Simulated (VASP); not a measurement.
# ZrSi11N16 (a cell with a defect) in VASP: notebook, part 2 of 2

VASP 6.6.1.

### 3 Single point, LDA, collinear spin

The input, INCAR:

```
SYSTEM = ZrSi11N16
PREC     = Accurate       ! precision mode
ENCUT    = 520            ! plane-wave cutoff, eV
EDIFF    = 1E-6           ! SCF threshold, eV
ISMEAR   = -1             ! smearing method
SIGMA    = 0.01           ! smearing width, eV
LREAL    = .False.        ! projectors in reciprocal space
LASPH    = .True.         ! aspherical terms in the spheres
NELM     = 200            ! most SCF steps
ALGO     = Normal         ! electronic algorithm
ISIF     = 2              ! what is computed and relaxed
LWAVE    = .False.        ! write WAVECAR
LCHARG   = .False.        ! write CHGCAR
ISPIN    = 2              ! spin polarisation
MAGMOM   = 0 0.01 0 0.01 0 0 0 0.01 0.01 0 0.01 0 0 0 0 0 0 0.01 0 0 0 0 0.01 0 0 0.01 0 0.22 ! initial moments
LORBIT   = 11             ! projections on sites
NUPDOWN  = 1.0            ! fixed moment
LMAXMIX  = 4              ! l up to which the mixer works
NELECT   = 137.0        
NBANDS   = 92             ! bands
GGA_COMPAT= .False.
```

The input, KPOINTS:

```
Automatic mesh
0
Gamma
  1 1 1
  0.25 0.25 0.25
```

The input, POSCAR:

```
ZrSi11N16
1.0
    7.6633883346      0.0000000000      0.0000000000
   -3.8316941673      6.6366889768      0.0000000000
    0.0000000000      0.0000000000      5.8522779955
Si N Zr
11 16 1
Direct
    0.2378442153      0.8279803854      0.3738038136
    0.3942762373      0.2209477768      0.1221487627
    0.8257712649      0.5910986489      0.1238644843
    0.1688470193      0.4075875158      0.3661433612
    0.5904278395      0.7617166517      0.3714915334
    0.7599251598      0.1712718445      0.1243611909
    0.2388844620      0.8291891301      0.8696706852
    0.8454686082      0.6032364980      0.6249211934
    0.1684508616      0.4095644833      0.8785907427
    0.5903963427      0.7613604058      0.8735698228
    0.7815326694      0.1708541586      0.6241193696
    0.3337025112      0.6653132112      0.3691511782
    0.6557574638      0.3292183884      0.1278059154
    0.9749767949      0.6834091108      0.3679750557
    0.3148459201      0.9671627688      0.1217841803
    0.6677961482      0.6948809209      0.1227951779
    0.2943570200      0.2839547295      0.3333317393
    0.0135300343      0.3503599001      0.1223058701
    0.7059158588      0.0243104133      0.3740328167
    0.3339778909      0.6667056600      0.8741887742
    0.7206765597      0.3514976795      0.6313005494
    0.9759856144      0.6855262087      0.8806305182
    0.3016688626      0.9596633277      0.6213760265
    0.6585018247      0.6783698982      0.6221033945
    0.3030564067      0.2951100766      0.9109342660
    0.0403965395      0.3229068537      0.6224635320
    0.7063285532      0.0241950345      0.8735188355
    0.4259224629      0.2797796574      0.6223535751
```

Potentials or basis: VASP PAW LDA potentials, release 64 (Si, N, Zr_sv).

Run with:

```
$ cat potpaw_LDA.64/Si/POTCAR potpaw_LDA.64/N/POTCAR potpaw_LDA.64/Zr_sv/POTCAR > POTCAR
$ mpirun -np 1 vasp_std > vasp.out
```

Run time: 8.4 min. Hardware: 1 thread of Intel Xeon 8481C, shared host; peak memory 0.5 GiB.

Results (log left out):

| Property | Result |
| --- | --- |
| Free energy | -245.1832 eV |
| Largest force | 0.279 eV/Å |
| Net moment | 1.00 μB per cell |
| Site moments | Si +0.01, +0.02, +0.00 (each value once); N +0.00, -0.00, +0.01 (each value once); Zr +0.42 μB |
| Valence electrons inside the program's atomic spheres | Si 1.69, 1.79, 1.65, 1.70, 1.66 (each value once); N 3.93, 3.89, 3.90, 3.92, 3.98, 3.88, 3.94, 3.95, 3.85 (each value once); Zr 10.28 |

Forces in eV/Å, atoms in the order of the input:
```
Si  -0.069 -0.041 -0.038
Si   0.030  0.025 -0.015
Si  -0.018 -0.036  0.057
Si  -0.032 -0.010 -0.133
Si   0.017 -0.066 -0.044
Si   0.025  0.139 -0.125
Si  -0.109 -0.042  0.087
Si   0.028 -0.039 -0.071
Si   0.002  0.019  0.124
Si  -0.007 -0.030  0.070
Si   0.045 -0.006  0.061
N    0.013 -0.033  0.036
N    0.086  0.030 -0.027
N    0.101 -0.005  0.011
N   -0.011 -0.115  0.001
N   -0.075 -0.013  0.016
N   -0.039  0.266  0.074
N   -0.032 -0.147  0.013
N   -0.058  0.133  0.019
N    0.010 -0.062 -0.021
N   -0.079 -0.045 -0.143
N    0.082 -0.018 -0.101
N    0.016 -0.034  0.049
N   -0.089 -0.022  0.076
N    0.053  0.098  0.076
N    0.045  0.036  0.021
N   -0.061  0.065  0.028
Zr   0.126 -0.047 -0.099
```

Caveat: the k points lie up to 0.54 Å⁻¹ apart; the cell carries a net charge on a neutralising background, which shifts energy and pressure; the cell is charged against a uniform background, so pressure and absolute levels hang on convention; the total moment is fixed, so each spin has its own Fermi level and the state may be an excited one.

### 4 Single point, PBE

The input, INCAR:

```
SYSTEM = ZrSi11N16
PREC = Accurate
ENCUT = 520
EDIFF = 1E-6
ISMEAR = -1
SIGMA = 0.01
LREAL = .FALSE.
LASPH = .TRUE.
NELM = 120
ALGO = Normal
ISIF = 2
LWAVE = .FALSE.
LCHARG = .TRUE.
GGA = PE
LELF = .TRUE.
LVHAR = .TRUE.
NBANDS = 88
GGA_COMPAT = .FALSE.
```

The input, KPOINTS:

```
regular mesh
0
G
  1 1 1
  0 0 0
```

The input, POSCAR:

```
ZrSi11N16
1.0
    7.6633883346      0.0000000000      0.0000000000
   -3.8316941673      6.6366889768      0.0000000000
    0.0000000000      0.0000000000      5.8522779955
Si N Zr
11 16 1
Direct
    0.2309434462      0.8245867222      0.3702413778
    0.3977963275      0.2308164075      0.1240946014
    0.8219977000      0.5901530533      0.1247185579
    0.1661298589      0.4133227059      0.3643331008
    0.5906954231      0.7629007034      0.3716231939
    0.7582833938      0.1694912936      0.1245550759
    0.2315071939      0.8249122740      0.8764909101
    0.8389600632      0.6005731474      0.6251619833
    0.1666463136      0.4136783012      0.8817526516
    0.5908929379      0.7628906614      0.8742812364
    0.7826112501      0.1709855251      0.6244622646
    0.3330798489      0.6691447442      0.3673365059
    0.6561037570      0.3286881888      0.1270887582
    0.9700448410      0.6760051931      0.3692277568
    0.3036775439      0.9722195202      0.1235334400
    0.6675118563      0.6962393179      0.1230396561
    0.3134133275      0.3082580769      0.3424114365
    0.0141073316      0.3446958619      0.1229390555
    0.7047558754      0.0254005638      0.3748575254
    0.3335381558      0.6693300428      0.8756886353
    0.7094342211      0.3453580973      0.6290282428
    0.9707894975      0.6767962257      0.8807051777
    0.2901189802      0.9508961039      0.6234405457
    0.6576531719      0.6806027729      0.6229876058
    0.3145031008      0.3095139917      0.9056807038
    0.0422960204      0.3266979934      0.6231961923
    0.7043164195      0.0253200548      0.8732758734
    0.4141669118      0.2521796066      0.6238858566
```

Potentials or basis: VASP PAW PBE potentials, release 64 (Si, N, Zr_sv).

Run with:

```
$ cat potpaw_PBE.64/Si/POTCAR potpaw_PBE.64/N/POTCAR potpaw_PBE.64/Zr_sv/POTCAR > POTCAR
$ mpirun -np 1 vasp_gam > vasp.out
```

OUTCAR:

```text
SYSTEM = ZrSi11N16
   PREC = Accurate
   ENCUT = 520
   EDIFF = 1E-6
   ISMEAR = -1
   LREAL = .FALSE.
   LASPH = .TRUE.
   NELM = 120
   ISIF = 2
   GGA = PE

 ion  position               nearest neighbor table
   1  0.231  0.825  0.370-  23 1.70  12 1.72  14 1.74  15 1.74   7 2.89   4 2.94   7 2.96   8 3.01
                             5 3.02   2 3.07   3 3.08  28 3.21
   2  0.398  0.231  0.124-  17 1.67  25 1.67  13 1.73  15 1.74  28 2.93  28 2.93   6 3.03   3 3.03
                             1 3.07   7 3.07   4 3.09   9 3.10
   3  0.822  0.590  0.125-  14 1.74  22 1.74  16 1.74  13 1.76   8 2.93   8 2.93   6 3.01   2 3.03
                             5 3.05  10 3.06   1 3.08   7 3.09
[... 345 lines left out ...]
  in kB       85.7907242     38.4491158    191.5227802     -4.3276967     -0.3071213      0.4692363
  external PRESSURE =     105.2542068 kB  Pullay stress =       0.0000000 kB

 VOLUME and BASIS-vectors are now :
 -----------------------------------------------------------------------------
  energy-cutoff  :      520.00
  volume of cell :      297.64
      direct lattice vectors                 reciprocal lattice vectors
     7.663388335  0.000000000  0.000000000     0.130490581  0.075338772  0.000000000
    -3.831694167  6.636688977  0.000000000     0.000000000  0.150677545  0.000000000
     0.000000000  0.000000000  5.852277995     0.000000000  0.000000000  0.170873633

 POSITION                                       TOTAL-FORCE (eV/Angst)
 -----------------------------------------------------------------------------------
     -1.38975      5.47253      2.16676        -0.191744      0.292630      0.078179
      2.16405      1.53186      0.72624         0.526701     -0.245006      0.006057
      4.03800      3.91666      0.72989         0.167705      0.371373     -0.000255
     -0.31061      2.74309      2.13218        -0.563164      0.047849      0.197115
      1.60353      5.06313      2.17484         0.373882     -0.138250     -0.079292
      5.16158      1.12486      0.72893         0.214633     -0.213819     -0.101630
[... 20 lines left out ...]
      5.30043      0.16804      5.11065         0.070747      0.477260      0.013830
      2.20765      1.67364      3.65115        -0.752204      0.294520     -0.013356
 -----------------------------------------------------------------------------------
    total drift:                               -0.000209      0.000327     -0.000425

  FREE ENERGIE OF THE ION-ELECTRON SYSTEM (eV)
  ---------------------------------------------------
  free  energy   TOTEN  =      -227.4442887297 eV

  energy  without entropy=     -227.4442887297  energy(sigma->0) =     -227.44428873
```

It took 53 s on 1 thread of Intel Xeon 8481C, shared host; peak memory 0.41 GiB.

Results:

* Free energy: -227.4443 eV
* Pressure: 10.5 GPa
* Largest force: 0.910 eV/Å

Forces on the atoms (eV/Å):
```
Si  -0.192  0.293  0.078
Si   0.527 -0.245  0.006
Si   0.168  0.371  0.000
Si  -0.563  0.048  0.197
Si   0.374 -0.138 -0.079
Si   0.215 -0.214 -0.102
Si  -0.186  0.270 -0.017
Si   0.300  0.007 -0.014
Si  -0.631  0.049 -0.178
Si   0.364 -0.108  0.111
Si  -0.022 -0.072  0.021
N   -0.020 -0.126  0.139
N   -0.546 -0.196 -0.033
N   -0.316 -0.112  0.245
N    0.181 -0.562 -0.006
N   -0.401  0.421  0.042
N    0.301 -0.334  0.351
N    0.094  0.227  0.011
N    0.041  0.527  0.063
N   -0.066 -0.132 -0.022
N    0.518  0.391 -0.092
N   -0.365 -0.117 -0.330
N    0.078 -0.906 -0.026
N   -0.408  0.167  0.031
N    0.396 -0.406 -0.379
N    0.841  0.125 -0.019
N    0.071  0.477  0.014
Zr  -0.752  0.295 -0.013
```

Levels at points of the mesh, in eV from the Fermi level:
| k point | band 66 | band 67 | band 68 | band 69 | band 70 | band 71 |
| --- | --- | --- | --- | --- | --- | --- |
| (0.00, 0.00, 0.00) | -0.50 | -0.48 | -0.30 | 3.27 | 3.80 | 4.22 |

Caveat: the k points lie up to 1.07 Å⁻¹ apart, too coarse for converged energies, forces and pressures.
